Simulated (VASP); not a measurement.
# ScZn (Cmmm) in VASP: single point with PBEsol

Aim: the single point of ScZn with PBEsol.

All numbers are computed with VASP 6.6.1; they aren't measurements. Logs are shortened: lines on timing, memory, paths and dates and some standing lists are left out, and cuts for length are marked.

## (1) The cell of the first run

Symmetry: Cmmm, No. 65, orthorhombic system. Conventional cell: a = 4.619 Å, b = 4.856 Å, c = 3.350 Å, α = 90.00°, β = 90.00°, γ = 90.00°. Sc (site symmetry mmm) has 8 Zn at 2.85 to 2.95 Å and 6 Sc at 3.35 Å within 3.8 Å. Zn (site symmetry mmm) has 8 Sc at 2.85 to 2.95 Å and 6 Zn at 3.35 Å within 3.8 Å.

## (2) Single point, PBEsol

File INCAR:

```
SYSTEM = ScZn
PREC = Accurate ; ENCUT = 500
EDIFF = 1E-6 ; ISMEAR = -1
SIGMA = 0.1 ; LREAL = .FALSE.
LASPH = .TRUE. ; NELM = 120
ALGO = Normal ; ISIF = 2
LWAVE = .FALSE. ; LCHARG = .FALSE.
GGA = PS ; NBANDS = 18
GGA_COMPAT = .FALSE.
```

File KPOINTS:

```
Automatic mesh
0
G
  10 10 10
  0 0 0
```

File POSCAR:

```
ScZn
1.0
    3.3500000000      0.0837500000      0.0000000000
    0.0837500000      3.3500000000      0.0000000000
    0.0000000000      0.0000000000      3.3500000000
Sc Zn
1 1
Direct
    0.0000000000      0.0000000000      0.0000000000
    0.5000000000      0.5000000000      0.5000000000
```

Potentials or basis: VASP PAW PBE potentials, release 64 (Sc_sv, Zn).

Started as:

```bash
$ cat potpaw_PBE.64/Sc_sv/POTCAR potpaw_PBE.64/Zn/POTCAR > POTCAR
$ mpirun -np 1 vasp_std > vasp.out
```

OUTCAR:

```text
SYSTEM = ScZn
   PREC = Accurate
   ENCUT = 500
   EDIFF = 1E-6
   ISMEAR = -1
   LREAL = .FALSE.
   LASPH = .TRUE.
   NELM = 120
   ISIF = 2
   GGA = PS

 ion  position               nearest neighbor table
   1  0.000  0.000  0.000-   2 2.85   2 2.85   2 2.85   2 2.85   2 2.95   2 2.95   2 2.95   2 2.95

   2  0.500  0.500  0.500-   1 2.85   1 2.85   1 2.85   1 2.85   1 2.95   1 2.95   1 2.95   1 2.95

  LATTYP: Found a base centered orthorhombic cell.
 ALAT       =     4.6191750481
 B/A-ratio  =     1.0512820513
 C/A-ratio  =     0.7252377243

  Lattice vectors:

 A1 = (  -0.0837500000,  -3.3500000000,   0.0000000000)
 A2 = (   3.3500000000,   0.0837500000,   0.0000000000)
 A3 = (   0.0000000000,   0.0000000000,   3.3500000000)

Analysis of symmetry for initial positions (statically):
=====================================================================
 Subroutine PRICEL returns:
 Original cell was already a primitive cell.

 Routine SETGRP: Setting up the symmetry group for a
 base centered orthorhombic supercell.

 Subroutine GETGRP returns: Found  8 space group operations
 (whereof  8 operations were pure point group operations)
 out of a pool of  8 trial point group operations.

The static configuration has the point symmetry D_2h.

Analysis of symmetry for dynamics (positions and initial velocities):
=====================================================================
 Subroutine PRICEL returns:
 Original cell was already a primitive cell.

 Routine SETGRP: Setting up the symmetry group for a
 base centered orthorhombic supercell.

 Subroutine GETGRP returns: Found  8 space group operations
 (whereof  8 operations were pure point group operations)
 out of a pool of  8 trial point group operations.

The dynamic configuration has the point symmetry D_2h.

 Subroutine INISYM returns: Found  8 space group operations
 (whereof  8 operations are pure point group operations),
 and found     1 'primitive' translations

----------------------------------------------------------------------------------------

                                     Primitive cell

  volume of cell :      37.5719

  direct lattice vectors                    reciprocal lattice vectors
     3.350000000  0.083750000  0.000000000     0.298694147 -0.007467354  0.000000000
     0.083750000  3.350000000  0.000000000    -0.007467354  0.298694147  0.000000000
     0.000000000  0.000000000  3.350000000     0.000000000  0.000000000  0.298507463

  length of vectors
     3.351046711  3.351046711  3.350000000     0.298787474  0.298787474  0.298507463

  position of ions in fractional coordinates (direct lattice)
     0.000000000  0.000000000  0.000000000
     0.500000000  0.500000000  0.500000000

  ion indices of the primitive-cell ions
   primitive index   ion index
                 1           1
                 2           2

----------------------------------------------------------------------------------------

 KPOINTS: Automatic mesh

Automatic generation of k-mesh.
 Grid dimensions read from file:
 generate k-points for:   10   10   10

 Generating k-lattice:

  Cartesian coordinates                     Fractional coordinates (reciprocal lattice)
     0.029869415 -0.000746735  0.000000000     0.100000000 -0.000000000  0.000000000
    -0.000746735  0.029869415  0.000000000    -0.000000000  0.100000000  0.000000000
     0.000000000  0.000000000  0.029850746     0.000000000  0.000000000  0.100000000

  Length of vectors
     0.029878747  0.029878747  0.029850746

  Shift w.r.t. Gamma in fractional coordinates (k-lattice)
     0.000000000  0.000000000  0.000000000

 Subroutine IBZKPT returns following result:
 ===========================================

 Found    186 irreducible k-points:

 Following reciprocal coordinates:
            Coordinates               Weight
  0.000000  0.000000  0.000000      1.000000
  0.100000 -0.000000  0.000000      4.000000
  0.200000 -0.000000  0.000000      4.000000
  0.300000  0.000000  0.000000      4.000000
  0.400000  0.000000  0.000000      4.000000
  0.500000  0.000000  0.000000      2.000000
[... 16 lines left out ...]
  0.300000  0.300000  0.000000      2.000000
  0.400000  0.300000  0.000000      4.000000
 [... further k-points ...]
   k-points           NKPTS =    186   k-points in BZ     NKDIM =    186   number of bands    NBANDS=     18
   number of dos      NEDOS =    301   number of ions     NIONS =      2
   total plane-waves  NPLWV =  13824
   dimension x,y,z NGX =    24 NGY =   24 NGZ =   24
   dimension x,y,z NGXF=    48 NGYF=   48 NGZF=   48
   ions per type =               1   1
   NGX,Y,Z   is equivalent  to a cutoff of  11.91, 11.91, 11.91 a.u.
   NGXF,Y,Z  is equivalent  to a cutoff of  23.81, 23.81, 23.82 a.u.
 SYSTEM =  ScZn
   PREC   = accura    normal or accurate (medium, high low for compatibility)
   ISTART =      0    job   : 0-new  1-cont  2-samecut
   ICHARG =      2    charge: 1-file 2-atom 10-const
   ISPIN  =      1    spin polarized calculation?
   LNONCOLLINEAR =      F non collinear calculations
   LSORBIT =      F    spin-orbit coupling
   LASPH  =      T    aspherical Exc in radial PAW
   ENCUT  =  500.0 eV  36.75 Ry    6.06 a.u.   6.11  6.11  6.11*2*pi/ulx,y,z
   NELM   =    120;   NELMIN=  2; NELMDL= -5     # of ELM steps
   EDIFF  = 0.1E-05   stopping-criterion for ELM
   LREAL  =      F    real-space projection
   EDIFFG = 0.1E-04   stopping-criterion for IOM
   NSW    =      0    number of steps for IOM
   IBRION =     -1    ionic relax: 0-MD 1-quasi-New 2-CG
   NFREE  =      0    steps in history (QN), initial steepest desc. (CG)
   ISIF   =      2    stress and relaxation
   ISYM   =      2    0-nonsym 1-usesym 2-fastsym
   POTIM  = 0.5000    time-step for ionic-motion
   TEBEG  =    0.0;   TEEND  =   0.0 temperature during run
   PSTRESS=    0.0 pullay stress
   NELECT =      23.0000    total number of electrons
   NUPDOWN=      -1.0000    fix difference up-down
   EMIN   =  10.00;   EMAX   =-10.00  energy-range for DOS
   EFERMI =   0.00;   METHOD = LEGACY
   ISMEAR =    -1;   SIGMA  =   0.10  broadening in eV -4-tet -1-fermi 0-gaus
   EFERMI_NEDOS =   21; number of points for ismear=-14 and -15
   IALGO  =     38    algorithm
   IMIX   =      4    mixing-type and parameters
     AMIX     =   0.40;   BMIX     =  1.00
     AMIX_MAG =   1.60;   BMIX_MAG =  1.00
  volume/ion in A,a.u.               =      18.79       126.77
  Fermi-wavevector in a.u.,A,eV,Ry     =   1.390048  2.626810 26.289633  1.932234
  Thomas-Fermi vector in A             =   2.514020
   LORBIT       =      0    0 simple, 1 ext, 2 COOP (PROOUT), +10 PAW based schemes
   GGA     = PS    functional components
   LHFCALC =     F    Hartree Fock is set to
   AEXX    =    0.0000 exact exchange contribution
   IVDW    =     0    specifies the selected vdW correction
   LEPSILON=     F    determine dielectric tensor
   LRPA    =     F    only Hartree local field effects (RPA)
 non-spin polarized calculation
  energy-cutoff  :      500.00
  volume of cell :       37.57
 maximum number of plane-waves:       970
   NGX = 13   NGY = 13   NGZ = 13

 number of electron      22.9999972 magnetization

 Free energy of the ion-electron system (eV)
  ---------------------------------------------------
  ext. energy  EPLUGINS =         0.00000000
  ---------------------------------------------------
  free energy    TOTEN  =        -8.95856208 eV

  energy without entropy =       -8.89728728  energy(sigma->0) =       -8.92792468

 E-fermi :   3.5287     XC(G=0): -10.9316

 val. band max:        3.5248924964   @ k =   0.2000   0.1000   0.2000
 cond. band min:       3.5306851883   @ k =   0.2000   0.2000   0.2000
 fundamental gap:      0.0057926919
 Fermi energy:         3.5287221448

 k-point     1 :       0.0000    0.0000    0.0000
  band No.  band energies     occupation
      1     -45.9003      2.00000
      2     -24.5431      2.00000
      3     -24.5361      2.00000
      4     -24.5359      2.00000
      5      -4.0945      2.00000
      6      -3.6219      2.00000
[... 10 lines left out ...]
     17       8.9195      0.00000
     18       9.0065      0.00000

 k-point     2 :       0.1000   -0.0000    0.0000
  band No.  band energies     occupation
      1     -45.8988      2.00000
      2     -24.5576      2.00000
      3     -24.5377      2.00000
      4     -24.5345      2.00000
      5      -3.9468      2.00000
      6      -3.6127      2.00000
[... 10 lines left out ...]
     17       9.3441      0.00000
     18       9.3664      0.00000

 k-point     3 :       0.2000   -0.0000    0.0000
  band No.  band energies     occupation
      1     -45.8949      2.00000
      2     -24.6028      2.00000
      3     -24.5344      2.00000
      4     -24.5307      2.00000
      5      -3.6226      2.00000
      6      -3.5904      2.00000
[... 10 lines left out ...]
     17      10.3024      0.00000
     18      10.3051      0.00000

 k-point     4 :       0.3000    0.0000    0.0000
  band No.  band energies     occupation
      1     -45.8902      2.00000
      2     -24.6585      2.00000
      3     -24.5299      2.00000
      4     -24.5260      2.00000
      5      -3.5630      2.00000
      6      -3.5251      2.00000
[... 10 lines left out ...]
     17      11.4766      0.00000
     18      11.5055      0.00000

 k-point     5 :       0.4000    0.0000    0.0000
  band No.  band energies     occupation
      1     -45.8863      2.00000
      2     -24.7032      2.00000
      3     -24.5262      2.00000
      4     -24.5222      2.00000
      5      -3.5407      2.00000
      6      -3.4769      2.00000
[... 10 lines left out ...]
     17      12.7323      0.00000
     18      12.8440      0.00000

 k-point     6 :       0.5000    0.0000    0.0000
  band No.  band energies     occupation
      1     -45.8848      2.00000
      2     -24.7202      2.00000
      3     -24.5248      2.00000
      4     -24.5208      2.00000
      5      -3.5321      2.00000
      6      -3.4608      2.00000
[... 10 lines left out ...]
     17      13.1692      0.00000
     18      13.8039      0.00000

 k-point     7 :       0.1000    0.1000    0.0000
  band No.  band energies     occupation
      1     -45.8974      2.00000
      2     -24.5570      2.00000
      3     -24.5535      2.00000
      4     -24.5330      2.00000
      5      -3.8244      2.00000
      6      -3.5994      2.00000
[... 10 lines left out ...]
     17       8.9796      0.00000
     18       9.6448      0.00000

 k-point     8 :       0.2000    0.1000    0.0000
  band No.  band energies     occupation
      1     -45.8935      2.00000
      2     -24.6003      2.00000
      3     -24.5511      2.00000
      4     -24.5292      2.00000
      5      -3.5962      2.00000
      6      -3.5574      2.00000
[... 10 lines left out ...]
     17       9.7249      0.00000
     18      10.4733      0.00000
[... 229 lines left out ...]
     17      10.4515      0.00000
     18      12.2286      0.00000

 k-point    20 :      -0.4000    0.2000    0.0000
  band No.  band energies     occupation
      1     -45.8811      2.00000
      2     -24.6948      2.00000
      3     -24.5859      2.00000
      4     -24.5167      2.00000
      5      -3.5297      2.00000
      6      -3.4786      2.00000
[... 10 lines left out ...]
     17       9.7115      0.00000
     18      13.2106      0.00000

 k-point    21 :      -0.3000    0.2000    0.0000
  band No.  band energies     occupation
      1     -45.8849      2.00000
      2     -24.6515      2.00000
      3     -24.5909      2.00000
      4     -24.5206      2.00000
      5      -3.5420      2.00000
      6      -3.4567      2.00000
[... 10 lines left out ...]
     17       8.9671      0.00000
     18      12.2854      0.00000

 k-point    22 :      -0.2000    0.2000    0.0000
  band No.  band energies     occupation
      1     -45.8896      2.00000
      2     -24.6011      2.00000
      3     -24.5928      2.00000
      4     -24.5254      2.00000
      5      -3.5627      2.00000
      6      -3.4749      2.00000
[... 10 lines left out ...]
     17       8.3886      0.00000
     18      11.3743      0.00000

 k-point    23 :       0.3000    0.3000    0.0000
  band No.  band energies     occupation
      1     -45.8804      2.00000
      2     -24.6475      2.00000
      3     -24.6380      2.00000
      4     -24.5155      2.00000
      5      -3.5460      2.00000
      6      -3.5339      2.00000
[... 10 lines left out ...]
     17       9.1296      0.00000
     18      12.0549      0.00000

 k-point    24 :       0.4000    0.3000    0.0000
  band No.  band energies     occupation
      1     -45.8766      2.00000
      2     -24.6863      2.00000
      3     -24.6369      2.00000
      4     -24.5116      2.00000
      5      -3.5705      2.00000
      6      -3.5345      2.00000
[... 10 lines left out ...]
     17       9.4412      0.00000
     18      10.9641      0.00000

 [... further k-points ...]

------------------------ aborting loop because EDIFF is reached ----------------------------------------

  FORCE on cell =-STRESS in cart. coord.  units (eV):
  Direction    XX          YY          ZZ          XY          YZ          ZX
  --------------------------------------------------------------------------------------
  -------------------------------------------------------------------------------------
  Total       -0.6943955     -0.6943955     -0.6629400     -0.7532756      0.0000000      0.0000000
  in kB      -29.6111043    -29.6111043    -28.2697465    -32.1219268      0.0000000      0.0000000
  external PRESSURE =     -29.1639851 kB  Pullay stress =       0.0000000 kB

 VOLUME and BASIS-vectors are now :
 -----------------------------------------------------------------------------
  energy-cutoff  :      500.00
  volume of cell :       37.57
      direct lattice vectors                 reciprocal lattice vectors
     3.350000000  0.083750000  0.000000000     0.298694147 -0.007467354  0.000000000
     0.083750000  3.350000000  0.000000000    -0.007467354  0.298694147  0.000000000
     0.000000000  0.000000000  3.350000000     0.000000000  0.000000000  0.298507463

 POSITION                                       TOTAL-FORCE (eV/Angst)
 -----------------------------------------------------------------------------------
      0.00000      0.00000      0.00000        -0.000000      0.000000      0.000000
      1.71688      1.71688      1.67500         0.000000      0.000000      0.000000
 -----------------------------------------------------------------------------------
    total drift:                                0.000000      0.000000     -0.000000

  FREE ENERGIE OF THE ION-ELECTRON SYSTEM (eV)
  ---------------------------------------------------
  free  energy   TOTEN  =        -8.9585620774 eV

  energy  without entropy=       -8.8972872752  energy(sigma->0) =       -8.92792468
```

It took 64 s on 1 thread of Intel Xeon (Emerald Rapids), shared host; peak memory 0.24 GiB.

Results:

* Free energy: -8.9586 eV
* Pressure: -2.9 GPa
* Band gap on the k mesh: zero (an odd number of electrons rules out a gap without spin polarisation)

Stress tensor (GPa, compression positive):
```
-2.96 -3.21  0.00
-3.21 -2.96  0.00
 0.00  0.00 -2.83
```

Levels at points of the mesh, in eV from the Fermi level:
```csv
k point,band 10,band 11,band 12,band 13,band 14,band 15
"(0.00, 0.00, 0.00)",-6.83,0.10,0.11,2.91,2.91,2.96
"(0.50, 0.00, 0.00)",-4.41,-3.61,0.35,1.22,1.26,2.96
"(0.50, 0.50, 0.00)",-3.56,-0.86,-0.31,0.24,2.10,2.17
"(0.00, 0.00, 0.50)",-4.42,-3.62,0.39,1.08,1.38,2.93
"(0.50, 0.00, 0.50)",-3.55,-0.59,-0.59,0.23,2.12,2.14
"(0.50, 0.50, 0.50)",-1.75,-1.67,-1.57,0.72,3.70,3.71
```

Caveat: the PAW data sets were made with another functional, which shifts forces and pressure a little.
